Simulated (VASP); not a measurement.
Input of a VASP 6.6.1 run:

Contents of INCAR:

```
ALGO     = Normal         # electronic algorithm
EDIFF    = 1E-8           # SCF threshold, eV
ENCUT    = 520            # plane-wave cutoff, eV
GGA      = PS             # functional
ISIF     = 2              # what is computed and relaxed
ISMEAR   = -1             # smearing method
LASPH    = T              # aspherical terms in the spheres
LCHARG   = F              # write CHGCAR
LEFG     = T            
LREAL    = F              # projectors in reciprocal space
LWAVE    = F              # write WAVECAR
NBANDS   = 16             # bands
NELM     = 80             # most SCF steps
PREC     = Accurate       # precision mode
SIGMA    = 0.05           # smearing width, eV
```

File KPOINTS:

```
k-points
0
Gamma
  13 13 13
```

POSCAR

```
TiRe
1.0
    3.1180000000      0.0000000000      0.0000000000
    0.0000000000      3.1180000000      0.0000000000
    0.0000000000      0.0000000000      3.1180000000
Ti Re
1 1
Direct
    0.5000000000      0.5000000000      0.5000000000
    0.0000000000      0.0000000000      0.0000000000
```

Potentials or basis: VASP PAW PBE potentials, release 64 (Ti_sv, Re).

Launch:

```console
$ cat potpaw_PBE.64/Ti_sv/POTCAR potpaw_PBE.64/Re/POTCAR > POTCAR
$ mpirun -np 1 vasp_std > vasp.out
```

Problem. What does it give for the pressure?

Solution. -8.0 GPa.

Problem. Estimate the band gap on the k mesh.

Solution. Zero (an odd number of electrons rules out a gap without spin polarisation).

Caveat: the cell stands under tension; the PAW data sets were made with another functional, which shifts forces and pressure a little; spin-orbit coupling is left out, which moves the levels of the heavy elements.

Run time: the VASP run behind this (2 atoms in its input) took 46 s of wall time on one MPI rank of Intel Xeon Platinum 8259CL (Skylake/Cascade Lake). The host was shared with other jobs.
